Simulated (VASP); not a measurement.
# LaCo5 (P6/mmm) in VASP: single point with PBEsol

Aim: the single point of LaCo5 with PBEsol.

Everything below comes from runs of VASP 6.6.1. Logs are shortened: lines on timing, memory, paths and dates and some standing lists are left out, and cuts for length are marked.

### Step 1. The cell of the first run

Symmetry: P6/mmm, No. 191, hexagonal system. Conventional cell: a = 4.941 Å, b = 4.941 Å, c = 3.923 Å, α = 90.00°, β = 90.00°, γ = 120.00°. La (site symmetry 6/mmm) has 18 Co at 2.85 to 3.15 Å and 2 La at 3.92 Å within 4.0 Å. Co (site symmetry -6m2) has 9 Co at 2.43 to 2.85 Å and 3 La at 2.85 Å within 3.2 Å. Within 3.2 Å of Co (site symmetry mmm) lie 8 Co at 2.43 to 2.47 Å and 4 La at 3.15 Å.

### Step 2. Single point, PBEsol, collinear spin, ferromagnetic start

File INCAR:

```
SYSTEM = LaCo5
  ALGO = Normal
  EDIFF = 1E-6
  ENCUT = 520
  GGA = PS
  ISIF = 2
  ISMEAR = -1
  ISPIN = 2
  LASPH = .TRUE.
  LCHARG = .FALSE.
  LMAXMIX = 6
  LORBIT = 11
  LREAL = .FALSE.
  LWAVE = .FALSE.
  MAGMOM = 0 2.5 2.5 2.5 2.5 2.5
  NBANDS = 41
  NELM = 150
  PREC = Accurate
  SIGMA = 0.1
```

File KPOINTS:

```
k-points
0
G
  7 7 8
  0 0 0
```

File POSCAR:

```
LaCo5
1.0
    4.9406282248      0.0000000000      0.0000000000
   -2.4703141124      4.2787095533      0.0000000000
    0.0000000000      0.0000000000      3.9232741049
La Co
1 5
Direct
    0.0000000000      0.0000000000      0.0000000000
    0.3333333333      0.6666666667      0.0000000000
    0.6666666667      0.3333333333      0.0000000000
    0.5000000000      0.0000000000      0.5000000000
    0.5000000000      0.5000000000      0.5000000000
    0.0000000000      0.5000000000      0.5000000000
```

Potentials or basis: VASP PAW PBE potentials, release 64 (La, Co).

The run is started by

```console
> cat potpaw_PBE.64/La/POTCAR potpaw_PBE.64/Co/POTCAR > POTCAR
> mpirun -np 1 vasp_std > vasp.out
```

OUTCAR:

```text
SYSTEM = LaCo5
   EDIFF = 1E-6
   ENCUT = 520
   GGA = PS
   ISIF = 2
   ISMEAR = -1
   ISPIN = 2
   LASPH = .TRUE.
   LORBIT = 11
   LREAL = .FALSE.
   NELM = 150
   PREC = Accurate

 ion  position               nearest neighbor table
   1  0.000  0.000  0.000-   2 2.85   3 2.85   2 2.85   3 2.85   3 2.85   2 2.85   5 3.15   6 3.15
                             5 3.15   6 3.15   6 3.15   6 3.15   5 3.15   5 3.15   4 3.15   4 3.15
   2  0.333  0.667  0.000-   4 2.43   4 2.43   6 2.43   6 2.43   5 2.43   5 2.43   3 2.85   1 2.85
                             3 2.85   1 2.85   1 2.85   3 2.85
   3  0.667  0.333  0.000-   4 2.43   4 2.43   6 2.43   6 2.43   5 2.43   5 2.43   2 2.85   1 2.85
                             2 2.85   1 2.85   1 2.85   2 2.85
   4  0.500  0.000  0.500-   2 2.43   3 2.43   2 2.43   3 2.43   5 2.47   6 2.47   5 2.47   6 2.47
                             1 3.15   1 3.15   1 3.15   1 3.15
   5  0.500  0.500  0.500-   2 2.43   3 2.43   2 2.43   3 2.43   4 2.47   4 2.47   6 2.47   6 2.47
                             1 3.15   1 3.15   1 3.15   1 3.15
   6  0.000  0.500  0.500-   2 2.43   3 2.43   2 2.43   3 2.43   4 2.47   4 2.47   5 2.47   5 2.47
                             1 3.15   1 3.15   1 3.15   1 3.15

  LATTYP: Found a hexagonal cell.
 ALAT       =     4.9406282248
 C/A-ratio  =     0.7940840570

  Lattice vectors:

 A1 = (   4.9406282248,   0.0000000000,   0.0000000000)
 A2 = (  -2.4703141124,   4.2787095533,   0.0000000000)
 A3 = (   0.0000000000,   0.0000000000,   3.9232741049)

Analysis of symmetry for initial positions (statically):
=====================================================================
 Subroutine PRICEL returns:
 Original cell was already a primitive cell.

 Routine SETGRP: Setting up the symmetry group for a
 hexagonal supercell.

 Subroutine GETGRP returns: Found 24 space group operations
 (whereof 24 operations were pure point group operations)
 out of a pool of 24 trial point group operations.

The static configuration has the point symmetry D_6h.

Analysis of symmetry for dynamics (positions and initial velocities):
=====================================================================
 Subroutine PRICEL returns:
 Original cell was already a primitive cell.

 Routine SETGRP: Setting up the symmetry group for a
 hexagonal supercell.

 Subroutine GETGRP returns: Found 24 space group operations
 (whereof 24 operations were pure point group operations)
 out of a pool of 24 trial point group operations.

The dynamic configuration has the point symmetry D_6h.

Analysis of structural, dynamic, and magnetic symmetry:
=====================================================================
 Subroutine PRICEL returns:
 Original cell was already a primitive cell.

 Routine SETGRP: Setting up the symmetry group for a
 hexagonal supercell.

 Subroutine GETGRP returns: Found 24 space group operations
 (whereof 24 operations were pure point group operations)
 out of a pool of 24 trial point group operations.

The overall configuration has the point symmetry D_6h.

 Subroutine INISYM returns: Found 24 space group operations
 (whereof 24 operations are pure point group operations),
 and found     1 'primitive' translations

----------------------------------------------------------------------------------------

                                     Primitive cell

  volume of cell :      82.9361

  direct lattice vectors                    reciprocal lattice vectors
     4.940628225  0.000000000  0.000000000     0.202403410  0.116857663  0.000000000
    -2.470314112  4.278709553  0.000000000     0.000000000  0.233715326  0.000000000
     0.000000000  0.000000000  3.923274105     0.000000000  0.000000000  0.254889150

  length of vectors
     4.940628225  4.940628225  3.923274105     0.233715326  0.233715326  0.254889150

  position of ions in fractional coordinates (direct lattice)
     0.000000000  0.000000000  0.000000000
     0.333333333  0.666666667  0.000000000
     0.666666667  0.333333333  0.000000000
     0.500000000  0.000000000  0.500000000
     0.500000000  0.500000000  0.500000000
     0.000000000  0.500000000  0.500000000

  ion indices of the primitive-cell ions
   primitive index   ion index
                 1           1
                 2           2
                 3           3
                 4           4
                 5           5
[... 59 lines left out ...]
   dimension x,y,z NGXF=    80 NGYF=   80 NGZF=   60
   ions per type =               1   5
   NGX,Y,Z   is equivalent  to a cutoff of  13.46, 13.46, 12.71 a.u.
   NGXF,Y,Z  is equivalent  to a cutoff of  26.92, 26.92, 25.42 a.u.
 SYSTEM =  LaCo5
   PREC   = accura    normal or accurate (medium, high low for compatibility)
   ISTART =      0    job   : 0-new  1-cont  2-samecut
   ICHARG =      2    charge: 1-file 2-atom 10-const
   ISPIN  =      2    spin polarized calculation?
   LNONCOLLINEAR =      F non collinear calculations
   LSORBIT =      F    spin-orbit coupling
   LASPH  =      T    aspherical Exc in radial PAW
   ENCUT  =  520.0 eV  38.22 Ry    6.18 a.u.   9.19  9.19  7.29*2*pi/ulx,y,z
   NELM   =    150;   NELMIN=  2; NELMDL= -5     # of ELM steps
   EDIFF  = 0.1E-05   stopping-criterion for ELM
   LREAL  =      F    real-space projection
   EDIFFG = 0.1E-04   stopping-criterion for IOM
   NSW    =      0    number of steps for IOM
   IBRION =     -1    ionic relax: 0-MD 1-quasi-New 2-CG
   NFREE  =      0    steps in history (QN), initial steepest desc. (CG)
   ISIF   =      2    stress and relaxation
   ISYM   =      2    0-nonsym 1-usesym 2-fastsym
   POTIM  = 0.5000    time-step for ionic-motion
   TEBEG  =    0.0;   TEEND  =   0.0 temperature during run
   PSTRESS=    0.0 pullay stress
   NELECT =      56.0000    total number of electrons
   NUPDOWN=      -1.0000    fix difference up-down
   EMIN   =  10.00;   EMAX   =-10.00  energy-range for DOS
   EFERMI =   0.00;   METHOD = LEGACY
   ISMEAR =    -1;   SIGMA  =   0.10  broadening in eV -4-tet -1-fermi 0-gaus
   EFERMI_NEDOS =   21; number of points for ismear=-14 and -15
   IALGO  =     38    algorithm
   IMIX   =      4    mixing-type and parameters
     AMIX     =   0.40;   BMIX     =  1.00
     AMIX_MAG =   1.60;   BMIX_MAG =  1.00
  volume/ion in A,a.u.               =      13.82        93.28
  Fermi-wavevector in a.u.,A,eV,Ry     =   1.436227  2.714075 28.065374  2.062747
  Thomas-Fermi vector in A             =   2.555438
   LORBIT       =     11    0 simple, 1 ext, 2 COOP (PROOUT), +10 PAW based schemes
   GGA     = PS    functional components
   LHFCALC =     F    Hartree Fock is set to
   AEXX    =    0.0000 exact exchange contribution
   IVDW    =     0    specifies the selected vdW correction
   LEPSILON=     F    determine dielectric tensor
   LRPA    =     F    only Hartree local field effects (RPA)
 spin polarized calculation
  energy-cutoff  :      520.00
  volume of cell :       82.94
 maximum number of plane-waves:      2253
 NGX is ok and might be reduce to    40
   NGX = 19   NGY = 19   NGZ = 15

 number of electron      56.0000000 magnetization      12.5000000

 number of electron      56.0000001 magnetization       6.6515605

 Free energy of the ion-electron system (eV)
  ---------------------------------------------------
  ext. energy  EPLUGINS =         0.00000000
  ---------------------------------------------------
  free energy    TOTEN  =       -44.12773516 eV

  energy without entropy =      -43.82079465  energy(sigma->0) =      -43.97426490

 E-fermi :  10.0045     XC(G=0): -12.6115

 val. band max:       10.0037538486   @ k =   0.4286  -0.0000   0.5000
 cond. band min:      10.0100668053   @ k =   0.1429   0.1429   0.5000
 fundamental gap:      0.0063129567
 Fermi energy:        10.0045451744

 spin component 1

 k-point     1 :       0.0000    0.0000    0.0000
  band No.  band energies     occupation
      1     -21.3399      1.00000
      2      -5.4042      1.00000
      3      -5.4042      1.00000
      4      -4.9346      1.00000
      5       2.4376      1.00000
      6       5.2138      1.00000
[... 1021 lines left out ...]
     39      13.6212      0.00000
     40      13.7115      0.00000

 [... further k-points ...]

 spin component 2

 k-point     1 :       0.0000    0.0000    0.0000
  band No.  band energies     occupation
      1     -21.4624      1.00000
      2      -5.5205      1.00000
      3      -5.5205      1.00000
      4      -5.0565      1.00000
      5       2.5361      1.00000
      6       6.1803      1.00000
[... 1021 lines left out ...]
     39      13.5974      0.00000
     40      13.6557      0.00000

 [... further k-points ...]

 [bands above 40 left out]

------------------------ aborting loop because EDIFF is reached ----------------------------------------

  FORCE on cell =-STRESS in cart. coord.  units (eV):
  Direction    XX          YY          ZZ          XY          YZ          ZX
  --------------------------------------------------------------------------------------
  -------------------------------------------------------------------------------------
  Total       -0.2893490     -0.2893490     -0.3190781      0.0000000      0.0000000      0.0000000
  in kB       -5.5897058     -5.5897058     -6.1640182      0.0000000      0.0000000      0.0000000
  external PRESSURE =      -5.7811433 kB  Pullay stress =       0.0000000 kB

 VOLUME and BASIS-vectors are now :
 -----------------------------------------------------------------------------
  energy-cutoff  :      520.00
  volume of cell :       82.94
      direct lattice vectors                 reciprocal lattice vectors
     4.940628225  0.000000000  0.000000000     0.202403410  0.116857663  0.000000000
    -2.470314112  4.278709553  0.000000000     0.000000000  0.233715326  0.000000000
     0.000000000  0.000000000  3.923274105     0.000000000  0.000000000  0.254889150

 POSITION                                       TOTAL-FORCE (eV/Angst)
 -----------------------------------------------------------------------------------
      0.00000      0.00000      0.00000        -0.000000      0.000000      0.000000
     -0.00000      2.85247      0.00000         0.000000      0.000000      0.000000
      2.47031      1.42624      0.00000        -0.000000      0.000000      0.000000
      2.47031      0.00000      1.96164        -0.000000      0.000000      0.000000
      1.23516      2.13935      1.96164        -0.000000      0.000000      0.000000
     -1.23516      2.13935      1.96164        -0.000000      0.000000      0.000000
 -----------------------------------------------------------------------------------
    total drift:                               -0.000000     -0.000000     -0.000000

  FREE ENERGIE OF THE ION-ELECTRON SYSTEM (eV)
  ---------------------------------------------------
  free  energy   TOTEN  =       -44.1277351579 eV

  energy  without entropy=      -43.8207946501  energy(sigma->0) =      -43.97426490

 total charge

# of ion       s       p       d       f       tot
--------------------------------------------------
    1        2.079   5.592   0.908   0.203   8.782
    2        0.522   0.460   7.304   0.000   8.286
    3        0.522   0.460   7.304   0.000   8.286
    4        0.524   0.476   7.269   0.000   8.269
    5        0.524   0.476   7.269   0.000   8.269
    6        0.524   0.476   7.269   0.000   8.269
--------------------------------------------------
tot          4.694   7.941  37.321   0.203  50.159

 magnetization (x)

# of ion       s       p       d       f       tot
--------------------------------------------------
    1       -0.016  -0.013  -0.151  -0.027  -0.206
    2        0.005  -0.033   1.463   0.000   1.434
    3        0.005  -0.033   1.463   0.000   1.434
    4       -0.007  -0.033   1.450   0.000   1.411
    5       -0.007  -0.033   1.450   0.000   1.411
    6       -0.007  -0.033   1.450   0.000   1.411
--------------------------------------------------
tot         -0.027  -0.177   7.125  -0.027   6.894
```

Run time: 5.7 min. Hardware: 1 thread of Intel Xeon 6975P-C (Granite Rapids), shared host; peak memory 0.38 GiB.

Results:

* Free energy: -44.1277 eV
* Pressure: -0.6 GPa
* Net moment: 6.65 μB per cell
* Site moments: La -0.21; Co +1.43, +1.41 (each value once) μB
* Valence electrons inside the program's atomic spheres: La 8.78; Co 8.29, 8.27 (each value once)

Levels at points of the mesh, in eV from the Fermi level:
Spin up:
| k point | band 27 | band 28 | band 29 | band 30 | band 31 | band 32 | band 33 | band 34 | band 35 | band 36 |
| --- | --- | --- | --- | --- | --- | --- | --- | --- | --- | --- |
| (0.00, 0.00, 0.00) | -1.17 | -0.30 | -0.28 | -0.28 | 0.48 | 1.22 | 1.22 | 1.62 | 2.14 | 2.50 |
| (0.00, 0.00, 0.50) | -0.95 | -0.95 | -0.33 | -0.33 | -0.30 | -0.21 | -0.21 | 0.77 | 0.77 | 0.82 |
Spin down:
```
           k point  band 23  band 24  band 25  band 26  band 27  band 28
(0.00, 0.00, 0.00)    -0.06    -0.06     0.15     0.22     0.22     1.20
(0.00, 0.00, 0.50)     0.02     0.11     0.11     0.15     0.15     0.43
```

Caveat: the PAW data sets were made with another functional, which shifts forces and pressure a little; spin-orbit coupling is left out, which moves the levels of the heavy elements.
